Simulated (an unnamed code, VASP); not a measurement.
**Cross-check of Ta24Al24O95 (V_O1) between VASP and the unnamed code**

Aim: how closely do two programs agree when they are given the same cell, functional and k mesh? The cell is taken from a series of runs on this material, whose earlier steps may have relaxed, scaled, displaced or heated it; both programs get it as it stands.

Calculated with the unnamed code; plane waves, with VASP 6.6.1 beside it; LDA.

### 1. The starting structure

The cell holds 143 atoms: 24 Ta, 24 Al and 95 O. Its edges and angles: a = 11.250 Å, b = 12.622 Å, c = 12.806 Å, α = 106.9°, β = 90.0°, γ = 107.3°. It derives from TaAlO4 (TaAlO4 (C2/m)). Nearest the centre at fractional (0.314, 0.442, 0.567): Al27 at 1.79 Å, Ta16 at 1.87 Å, Ta1 at 2.25 Å, O56 at 2.49 Å, O99 at 2.49 Å, O61 at 2.59 Å, O49 at 2.78 Å, O80 at 2.78 Å.

### 2. VASP: single point, LDA

With cell and atoms fixed, the geometry can't cause a difference; cores, projectors, grids and the points listed under the comparison can.

Lines of VASP's logs that name or quote its potential files are left out.

Input file INCAR:

```
SYSTEM = Ta24Al24O95
PREC = Accurate
ENCUT = 520
EDIFF = 1E-06
NELM = 120
ISMEAR = -1
SIGMA = 0.01
LREAL = Auto
ALGO = Normal
GGA = CA
NBANDS = 553
LASPH = .TRUE.
LORBIT = 11
LWAVE = .FALSE.
LCHARG = .FALSE.
ISIF = 2
GGA_COMPAT = .FALSE.
EFERMI = MIDGAP
```

Input file POSCAR:

```
Ta24Al24O95
1.0
    0.0000000000    -11.2497219756      0.0000000000
  -12.0517728624      3.7499073252     -0.0020329923
    3.9027782187      0.0000000000    -12.1971294045
Ta Al O
24 24 95
Direct
    0.2982414721      0.3946672254      0.3831644404
    0.0358872659      0.1070102623      0.1159769684
    0.2981900145      0.3944737811      0.8828384416
    0.0359472646      0.1072964069      0.6157109145
[... 3 atom lines left out ...]
    0.0355711173      0.6067628340      0.6157052583
    0.6318561306      0.3950154227      0.3837814633
[... 2 atom lines left out ...]
    0.3689191698      0.1070227863      0.6154421966
[... 3 atom lines left out ...]
    0.3683984452      0.6051787520      0.6147461641
    0.9648503737      0.3950400916      0.3838374212
[... 6 atom lines left out ...]
    0.7023503010      0.6067240409      0.6156412973
[... 1 atom line left out ...]
    0.0665086645      0.2027151676      0.4110300728
    0.2677213698      0.3028739546      0.5896634192
[... 3 atom lines left out ...]
    0.2670356577      0.7997302577      0.5887377320
[... 2 atom lines left out ...]
    0.4019550407      0.2025229402      0.4107954021
    0.6007886438      0.3003486427      0.5895484046
[... 2 atom lines left out ...]
    0.4001906792      0.7008822975      0.4095425602
    0.5993613992      0.7995065103      0.5886442921
    0.3997125640      0.6992451566      0.9082672529
[... 2 atom lines left out ...]
    0.9327422796      0.3003725646      0.5896062993
[... 5 atom lines left out ...]
    0.1206278331      0.3608900164      0.4004067076
[... 2 atom lines left out ...]
    0.0209226380      0.0594232849      0.4329265596
    0.0500879925      0.1443242165      0.2636737621
    0.2871919860      0.3614411155      0.2360432299
[... 1 atom line left out ...]
    0.2477476768      0.2431816429      0.4327790270
[... 1 atom line left out ...]
    0.2147527716      0.1440644499      0.6021104906
[... 2 atom lines left out ...]
    0.2883291118      0.3649545579      0.7351169208
    0.0881175691      0.2650370644      0.5712323505
[... 4 atom lines left out ...]
    0.0195892635      0.5587175200      0.4328112275
[... 5 atom lines left out ...]
    0.2145245977      0.6397062998      0.6010644642
[... 2 atom lines left out ...]
    0.0472514665      0.6422764741      0.7628385628
[... 3 atom lines left out ...]
    0.4532791666      0.3607151947      0.4002113222
[... 2 atom lines left out ...]
    0.3521087952      0.0591892568      0.4326828909
[... 3 atom lines left out ...]
    0.5793588639      0.2381613960      0.4285430315
[... 2 atom lines left out ...]
    0.6491827231      0.4429814936      0.5664582963
[... 2 atom lines left out ...]
    0.6205908904      0.3592757075      0.7366079530
    0.4218914148      0.2649061960      0.5710935963
[... 4 atom lines left out ...]
    0.3525309740      0.5578162189      0.4352409817
[... 5 atom lines left out ...]
    0.5452600533      0.6395807666      0.6010125404
[... 1 atom line left out ...]
    0.3525504283      0.5577894235      0.9332820971
    0.3773024583      0.6321540097      0.7612174142
[... 1 atom line left out ...]
    0.4207029189      0.7622232612      0.5682397437
[... 8 atom lines left out ...]
    0.9127824145      0.2382177288      0.4286357744
[... 2 atom lines left out ...]
    0.9794181214      0.4430200200      0.5665294596
[... 2 atom lines left out ...]
    0.9522540379      0.3592348569      0.7366660660
[... 5 atom lines left out ...]
    0.6863547467      0.5586919582      0.4327711699
[... 8 atom lines left out ...]
    0.7143688235      0.6422034892      0.7627668273
[... 2 atom lines left out ...]
    0.9127475353      0.7381578504      0.9289569090
```

Input file KPOINTS:

```
Automatic mesh
0
Gamma
1 1 1
0 0 0
```

PAW data sets: Ta_pv, Al and O (LDA family, release 64).

Run with:

```bash
$ export OMP_NUM_THREADS=3
$ mpirun -np 1 vasp_gam
```

Numbers of over 12 decimals in the logs are rounded to 6 here.

Output:

```text
[banner, memory and clock lines left out]
running    1 mpi-ranks, on    1 nodes
[...]
Offloading initialized ...    1 GPUs detected
[...]
LDA part: xc-table for (Slater(with rela. corr.)+CA(PZ))
 , standard interpolation
 POSCAR, INCAR and KPOINTS ok, starting setup
[...]
entering main loop
       N       E                     dE             d eps       ncg     rms          rms(c)
DAV:   1     0.115024054382E+05    0.11502E+05   -0.54880E+05  1106   0.172E+03
DAV:   2    -0.227097465335E+03   -0.11730E+05   -0.11207E+05  1450   0.481E+02
DAV:   3    -0.157154563928E+04   -0.13444E+04   -0.13303E+04  1211   0.174E+02
DAV:   4    -0.161171222351E+04   -0.40167E+02   -0.39940E+02  1300   0.307E+01
[...]
DAV:  16    -0.137995251819E+04   -0.46032E-05   -0.49578E-05  1268   0.136E-02    0.905E-03
DAV:  17    -0.137995252208E+04   -0.38837E-05   -0.16872E-05  1180   0.712E-03    0.506E-03
DAV:  18    -0.137995252262E+04   -0.54676E-06   -0.17536E-06   652   0.266E-03
   1 F= -.13799525E+04 E0= -.13799525E+04  d E =0.000000E+00
```

OUTCAR, selected parts (step 2):

```text
  FREE ENERGIE OF THE ION-ELECTRON SYSTEM (eV)
  ---------------------------------------------------
  free  energy   TOTEN  =     -1379.9525226231 eV

  energy  without entropy=    -1379.9525226231  energy(sigma->0) =    -1379.95252262
```

The run ends at a pressure of 1.05 GPa, with forces up to 0.93 eV/Å.

### 3. The unnamed code: single point, LDA

The unnamed code runs on its default PAW (the set named soft_2) files.

The same cell, functional (in two slightly different forms), mesh and smearing now go to the unnamed code.

Input file input.yaml:

```yaml
crystal:
  lattice:
    - [0.0, -11.24972198, 0.0]
    - [-12.05177286, 3.74990733, -0.00203299]
    - [3.90277822, 0.0, -12.1971294]
  atoms:
    - { symbol: Ta, position: [0.29824147214, 0.39466722541, 0.38316444037] }
    - { symbol: Ta, position: [0.03588726586, 0.10701026226, 0.11597696839] }
    - { symbol: Al, position: [0.26668872519, 0.29975492731, 0.0885935479] }
    - { symbol: Al, position: [0.06650866449, 0.20271516759, 0.41103007284] }
[... 3 atom lines left out ...]
    - { symbol: O, position: [0.02092263796, 0.05942328495, 0.43292655962] }
    - { symbol: O, position: [0.05008799247, 0.14432421652, 0.26367376206] }
[... 2 atom lines left out ...]
    - { symbol: O, position: [0.24774767681, 0.24318164291, 0.43277902703] }
[... 3 atom lines left out ...]
    - { symbol: Al, position: [0.06709814757, 0.20121515273, 0.91002312943] }
    - { symbol: O, position: [0.11972978463, 0.35849039824, 0.89721435118] }
[... 6 atom lines left out ...]
    - { symbol: Ta, position: [0.29829354464, 0.89497157244, 0.38365112127] }
[... 1 atom line left out ...]
    - { symbol: Al, position: [0.26691565668, 0.79948010385, 0.08899907131] }
    - { symbol: Al, position: [0.06715655461, 0.70165540383, 0.40998023111] }
[... 3 atom lines left out ...]
    - { symbol: O, position: [0.01958926351, 0.55871751998, 0.43281122751] }
[... 2 atom lines left out ...]
    - { symbol: O, position: [0.08795584195, 0.76325791611, 0.07055012815] }
    - { symbol: O, position: [0.24577884637, 0.73784661169, 0.42840042845] }
[... 2 atom lines left out ...]
    - { symbol: Al, position: [0.2670356577, 0.79973025773, 0.588737732] }
    - { symbol: Al, position: [0.06705224075, 0.70128197639, 0.9101672654] }
    - { symbol: O, position: [0.11979521033, 0.85898078226, 0.89833444221] }
[... 2 atom lines left out ...]
    - { symbol: O, position: [0.01931343565, 0.55826208204, 0.9327390314] }
[... 5 atom lines left out ...]
    - { symbol: Ta, position: [0.3687969326, 0.10660574585, 0.11566019177] }
[... 2 atom lines left out ...]
    - { symbol: O, position: [0.45327916662, 0.36071519469, 0.40021132217] }
    - { symbol: O, position: [0.5472662394, 0.14233700462, 0.10150386765] }
    - { symbol: O, position: [0.6473800148, 0.44274725127, 0.06660560127] }
[... 1 atom line left out ...]
    - { symbol: O, position: [0.37938946317, 0.14391176808, 0.2633766852] }
[... 1 atom line left out ...]
    - { symbol: O, position: [0.42096655285, 0.26297616128, 0.0702147765] }
[... 2 atom lines left out ...]
    - { symbol: Ta, position: [0.36891916981, 0.10702278635, 0.6154421966] }
    - { symbol: Al, position: [0.60078864381, 0.30034864274, 0.58954840461] }
[... 4 atom lines left out ...]
    - { symbol: O, position: [0.35318491002, 0.05782149048, 0.93245486965] }
[... 5 atom lines left out ...]
    - { symbol: Ta, position: [0.368690124, 0.60604223834, 0.11537651763] }
[... 2 atom lines left out ...]
    - { symbol: O, position: [0.45278035921, 0.85873502504, 0.397540541] }
[... 3 atom lines left out ...]
    - { symbol: O, position: [0.3801784854, 0.64042645147, 0.26275240647] }
[... 2 atom lines left out ...]
    - { symbol: O, position: [0.57932176695, 0.73758192219, 0.42835651145] }
[... 3 atom lines left out ...]
    - { symbol: Al, position: [0.39971256402, 0.69924515659, 0.90826725292] }
[... 2 atom lines left out ...]
    - { symbol: O, position: [0.64695205586, 0.94270643472, 0.56644152443] }
[... 2 atom lines left out ...]
    - { symbol: O, position: [0.61904229668, 0.85761826979, 0.73577556284] }
    - { symbol: O, position: [0.42070291889, 0.7622232612, 0.5682397437] }
[... 4 atom lines left out ...]
    - { symbol: Al, position: [0.73374603962, 0.20120294824, 0.40963356609] }
[... 5 atom lines left out ...]
    - { symbol: O, position: [0.95379608147, 0.35897924997, 0.23657351588] }
[... 1 atom line left out ...]
    - { symbol: O, position: [0.91278241446, 0.23821772883, 0.42863577438] }
    - { symbol: Ta, position: [0.96471346854, 0.39448152395, 0.88386629742] }
[... 1 atom line left out ...]
    - { symbol: Al, position: [0.93274227964, 0.30037256463, 0.58960629928] }
[... 8 atom lines left out ...]
    - { symbol: O, position: [0.91263904077, 0.23774160958, 0.92882893065] }
[... 2 atom lines left out ...]
    - { symbol: Al, position: [0.93333469343, 0.79993945833, 0.08945456135] }
[... 2 atom lines left out ...]
    - { symbol: O, position: [0.88083421462, 0.64244692842, 0.10097083654] }
[... 5 atom lines left out ...]
    - { symbol: O, position: [0.91291393828, 0.73858556381, 0.42935405492] }
[... 8 atom lines left out ...]
    - { symbol: O, position: [0.71436882345, 0.64220348921, 0.76276682726] }
[... 2 atom lines left out ...]
    - { symbol: O, position: [0.91274753529, 0.73815785036, 0.928956909] }
  host:
    repeats: [3, 2, 2]
    atoms:
      - { symbol: Ta, position: [0.89406286, 0.78812572, 0.76801981] }
      - { symbol: Ta, position: [0.10593714, 0.21187428, 0.23198019] }
      # ... 10 more atoms of the perfect host
basis:
  ecutwfc: 420
  xc_grid: 2
hamiltonian:
  xc: lda
kpoints:
  mp_grid: { grid: [1, 1, 1] }
scf:
  occupations: { method: fermi_dirac, width: 0.01 }
  max_iter: 60
output:
  forces: true
  charged_corrections:
    epsilon: [[3.73, 0.0, 0.13], [0.0, 4.06, 0.0], [0.13, 0.0, 3.92]]
    static_epsilon: [[9.93, 0.0, 0.99], [0.0, 13.23, 0.0], [0.99, 0.0, 9.87]]
    defect_position: [0.31406, 0.44218, 0.56699]
checkpoint:
  read: "../q0.relax_smeared.run"
  write: "../cc1.q0.l0.25.run"
  compress: false
  write_wavefunctions: false
  write_every: 100000
```

Run with:

```bash
$ dft run input.yaml --threads 4 --pin off --max-ram 15073MiB --backend cpu --events-out ev --progress --plain --runs-dir out
```

Output:

```text
Warning: checkpoint.read: the run can stay near the saved state's solution: 143 site(s) moved relative to the saved geometry (max |Δs| = 5.203e-3 fractional); the SCF starts from the saved state under `checkpoint.density_extrapolation: transplant`, in force with no word given; its orbitals are not used off its sites. A run without `checkpoint.read` takes nothing of the state. A lower free energy from it at the same positions (and U, V and field ramp, if any) shows a solution that this start missed, and an equal or higher one rules none out (checkpoint.read, Limitations, in the input reference)
Engine: dft, aarch64-unknown-linux-gnu
Pseudopotentials: kind: paw
Pseudopotential: Ta, paw, valence charge 13, recommended cutoff 420 eV (normal), Ta.paw
Pseudopotential: Al, paw, valence charge 3, recommended cutoff 420 eV (normal), Al.paw
Pseudopotential: O, paw, valence charge 6, recommended cutoff 420 eV (normal), O.paw
Functional definition: SPW92
  exchange = slater_x
  correlation = pw_c
Crystal: 143 atoms, lattice volume = 1653.765 Å³
Basis set: ecut = 420 eV, 32329 PW (Γ), exchange–correlation on 160×180×180 points (8 copies of the dense FFT grid, shifted against one another)
Bands: 620, of which v1, the nominal top of the filled ones, is band 477 counted from 1 (476 counted from 0)
Symmetry: 1 space group operations
Space group: P1 (ITA 1), of the structure as read, at distance tolerance 1.2e-4 Å
k-points: 1
Non-local potential: Ta, projectors of the file, l = 0: 3, l = 1: 2, l = 2: 2, l = 3: 1
Non-local potential: Al, projectors of the file, l = 0: 2, l = 1: 2, l = 2: 1
Non-local potential: O, projectors of the file, l = 0: 2, l = 1: 2, l = 2: 1
PAW form: soft (Blöchl's): semilocal exchange-correlation on the pseudo side does not see the compensation charge
PAW frozen core: Ta, regenerated for the run's functional, and the local potential with it (the file was generated under x = pbe(κ = 0.804, μ = 0.219515), c = pbe(β = 0.066725))
PAW frozen core: Al, regenerated for the run's functional, and the local potential with it (the file was generated under x = pbe(κ = 0.804, μ = 0.219515), c = pbe(β = 0.066725))
PAW frozen core: O, regenerated for the run's functional, and the local potential with it (the file was generated under x = pbe(κ = 0.804, μ = 0.219515), c = pbe(β = 0.066725))
PAW one-centre angular grid: Ta, 590 points (default); XC on 64 Gauss nodes
PAW one-centre angular grid: Al, 110 points (default); XC on 64 Gauss nodes
PAW one-centre angular grid: O, 110 points (default); XC on 64 Gauss nodes
Initial density: read from a saved state, or passed on in memory by an earlier SCF of this step, an earlier step, the calling program or the single point that the run made first, carried with its atoms to this geometry
Initial wavefunctions: pseudopotential atomic-orbital guess
Functional: x = slater, c = lda
iter 1 solved again at ethr=5.18e-6 eV; its pass at ethr=3.10e-3 eV (dr2=4.94e-2 eV) is discarded
SCF iter   1: F=—  HF=-297630.692338 eV  |F-HF|=—  |Δ(HF+E_count)|=         —  Δρ=1.71e-3  dr2=4.93e-2  ethr=5.18e-6  ⟨swp⟩=7.0  Hψ=4075  notcnv=0
preconditioner: auto → Resta (q_TF=auto, 2.489 Å⁻¹)  ε∞=4.7  [insulator: Δε(μ)=1.291 eV  Ē_g=13.178 eV  σ=0.010 eV  W_gap=1.00  n_scr=426 (ndim 8)  ℏωp=25.2 eV  f_vac=0.089  D(μ)=0.00/eV (n_scr^D=0)  ε∞_Penn≈4.7]
SCF iter   2: F=—  HF=-297630.682119 eV  |F-HF|=—  |Δ(HF+E_count)|=   1.02e-2  Δρ=7.82e-4  dr2=6.99e-3  ethr=5.17e-6  ⟨swp⟩=3.0  Hψ=1358  notcnv=0
SCF iter   3: F=—  HF=-297630.680537 eV  |F-HF|=—  |Δ(HF+E_count)|=   1.58e-3  Δρ=3.38e-4  dr2=1.79e-3  ethr=7.32e-7  ⟨swp⟩=2.0  Hψ=1080  notcnv=0
SCF iter   4: F=—  HF=-297630.680208 eV  |F-HF|=—  |Δ(HF+E_count)|=   3.30e-4  Δρ=1.22e-4  dr2=3.07e-4  ethr=1.87e-7  ⟨swp⟩=2.0  Hψ=995  notcnv=0
SCF iter   5: F=—  HF=-297630.680023 eV  |F-HF|=—  |Δ(HF+E_count)|=   1.85e-4  Δρ=3.75e-5  dr2=3.88e-5  ethr=3.22e-8  ⟨swp⟩=2.0  Hψ=926  notcnv=0
SCF iter   6: F=—  HF=-297630.681530 eV  |F-HF|=—  |Δ(HF+E_count)|=   1.51e-3  Δρ=2.59e-5  dr2=1.02e-5  ethr=4.07e-9  ⟨swp⟩=2.0  Hψ=1004  notcnv=0
SCF iter   7: F=—  HF=-297630.681529 eV  |F-HF|=—  |Δ(HF+E_count)|=   1.75e-6  Δρ=7.88e-6  dr2=1.19e-6  ethr=1.07e-9  ⟨swp⟩=2.0  Hψ=981  notcnv=0
SCF iter   8: F=—  HF=-297630.681529 eV  |F-HF|=—  |Δ(HF+E_count)|=   2.10e-8  Δρ=3.21e-6  dr2=1.84e-7  ethr=1.25e-10  ⟨swp⟩=2.0  Hψ=1002  notcnv=0
SCF iter   9: F=-297630.681529 eV  HF=-297630.681529 eV  |F-HF|=1.69e-8  |Δ(HF+E_count)|=   6.69e-9  Δρ=1.55e-6  dr2=4.40e-8  ethr=1.05e-11  ⟨swp⟩=7.0  Hψ=2214  notcnv=0
SCF 1 converged in 9 iterations: F = -297630.681529 eV  dr2 = 4.40e-8
  greatest PAW one-centre occupation: 1.000 electrons in one spin orbital (limit 2), on the Ta atom at site 0 (counted from 0), in its partial waves of l = 0
SCF converged after 9 iterations
Free energy (F): -297630.681529 eV
[...]
atom  90  O     -0.03672221    -0.01485143    -0.00036101
  atom  91  O     -0.01685650    -0.00025798    -0.04520872
  atom  92  O      0.02209603    -0.00056625    -0.28904313
  atom  93  O     -0.03426290    -0.02773816    -0.07878492
  atom  94  O     -0.16627229    -0.00240034     0.20320358
  atom  95  O     -0.01271940    -0.02803050    -0.03859320
  atom  96  Ta     0.01164382    -0.15927914    -0.07653997
  atom  97  Ta    -0.00628039     0.00511241    -0.00513233
  atom  98  Al     0.00000054    -0.01437721    -0.03327913
  atom  99  Al    -0.03239626     0.00142819    -0.01673295
  atom 100  O      0.03206778    -0.00066245     0.00713478
  atom 101  O      0.00473313     0.01330683     0.00541603
  atom 102  O     -0.00446789     0.00600279    -0.00188652
  atom 103  O     -0.00469332    -0.00361925     0.00025198
  atom 104  O      0.00822797    -0.00104420     0.01837733
  atom 105  O     -0.00556010     0.01981908     0.07001161
  atom 106  O     -0.00018185    -0.00096844     0.00888939
  atom 107  O      0.03070955     0.03395653     0.00736909
  atom 108  Ta    -0.00383793    -0.04520174     0.03201120
  atom 109  Ta     0.00500809     0.00806204     0.02569076
  atom 110  Al    -0.03505953    -0.06330266     0.02669629
  atom 111  Al     0.00338526     0.00186528     0.00593743
  atom 112  O      0.00685531    -0.00121348    -0.00751154
  atom 113  O      0.01547289     0.02979695    -0.00557957
[...]
atom 136  O     -0.00426816    -0.02231373    -0.00921407
  atom 137  O     -0.03482233     0.00066609     0.00433517
  atom 138  O      0.01867813     0.00322935     0.01431120
  atom 139  O     -0.00288960    -0.00715835    -0.01240163
  atom 140  O     -0.00037996    -0.02205380    -0.06334058
  atom 141  O     -0.00743042     0.00080256    -0.02174662
  atom 142  O     -0.04011884    -0.03646089     0.00747188
  atom 143  O      0.00101518     0.00094356    -0.01532204
  max |Σ_I F_I| component: 4.81e-5 eV/Å
--- Band table (eV) ---
  k-point 0: bands = [... 473 lower, 6.4480, 6.5268, 6.5325, 9.4678, 10.7148, 10.7941, 10.8281, 10.9816, ... 139 higher]
```

It took 47 s on 4 threads of Arm Neoverse V1, shared host; peak memory 2.7 GiB.

### 4. Comparison

Known differences besides the potentials themselves: the two LDA forms differ slightly; the data sets hold 954 valence electrons in the unnamed code (on its default PAW (the set named soft_2) files) and 906 in VASP; the cutoff is 420 eV in the unnamed code and 520 eV in VASP (PREC = Accurate, projectors in real space); VASP's log shows a relativistic correction to its local exchange, the unnamed code's none. Total energies have different zeros and are not compared.

Compared:

```
              quantity  unnamed  VASP  difference
gap on the k mesh (eV)   1.247  1.227      +0.020
```

Forces on 10 of the 143 atoms, those with the largest forces and the largest differences (eV/Å; atoms numbered as in POSCAR):

```
atom         unnamed x, y, z           VASP x, y, z
 Ta1  -0.067, -0.001, -0.792  -0.004, 0.000, -0.931
Ta16     0.555, 0.001, 0.156    0.650, 0.001, 0.319
Al27   -0.468, -0.002, 0.167  -0.489, -0.003, 0.185
 O54    -0.016, 0.000, 0.312  -0.038, -0.002, 0.518
 O60    0.010, 0.010, -0.029   0.034, 0.011, -0.237
 O61    0.157, 0.001, -0.329   0.122, 0.001, -0.139
 O92   0.005, -0.009, -0.032  0.030, -0.008, -0.240
 O99    -0.276, 0.001, 0.174  -0.422, -0.002, 0.151
O108   0.022, -0.001, -0.289  0.058, -0.004, -0.490
O124   0.000, -0.001, -0.023   0.024, 0.000, -0.231
```

The forces differ by 70 meV/Å r.m.s., which is 62.3 % of the r.m.s. force of 0.113 eV/Å (both taken over all components). A gap on the mesh is an upper bound, since the band edges may lie between its points; neither run holds spin-orbit coupling, which can move the band edges of a compound of Ta.

### 5. What came out

```yaml
r_m_s_force_difference_single_point_lda: 70 meV/Å
```

**Reading.** The r.m.s. force difference is 70 meV/Å (single point, LDA), beyond the 12 meV/Å picked in this series as the mark of a large difference. The data sets hold unlike numbers of valence electrons (954 in the unnamed code and 906 in VASP), so part of the differences may come from the potentials. What causes the difference of the single point, LDA pair stays open here. How closely two codes agree says nothing of how well the functional describes the real material.

[Lines on the potential files, build, host, timing and source positions are cut from VASP's logs without a mark.]

[Logs are printed without paths, hosts, clocks, repeated set-up lines and the standing remarks that a program may print on its own settings, such as how far it seeks lower states.]

[Hosts, paths, dates, database ids (printed as entryN), source tags and the programs' standing remarks are cut or masked in the printed files.]

[VASP runs that did not converge can be left out without a line of their own.]
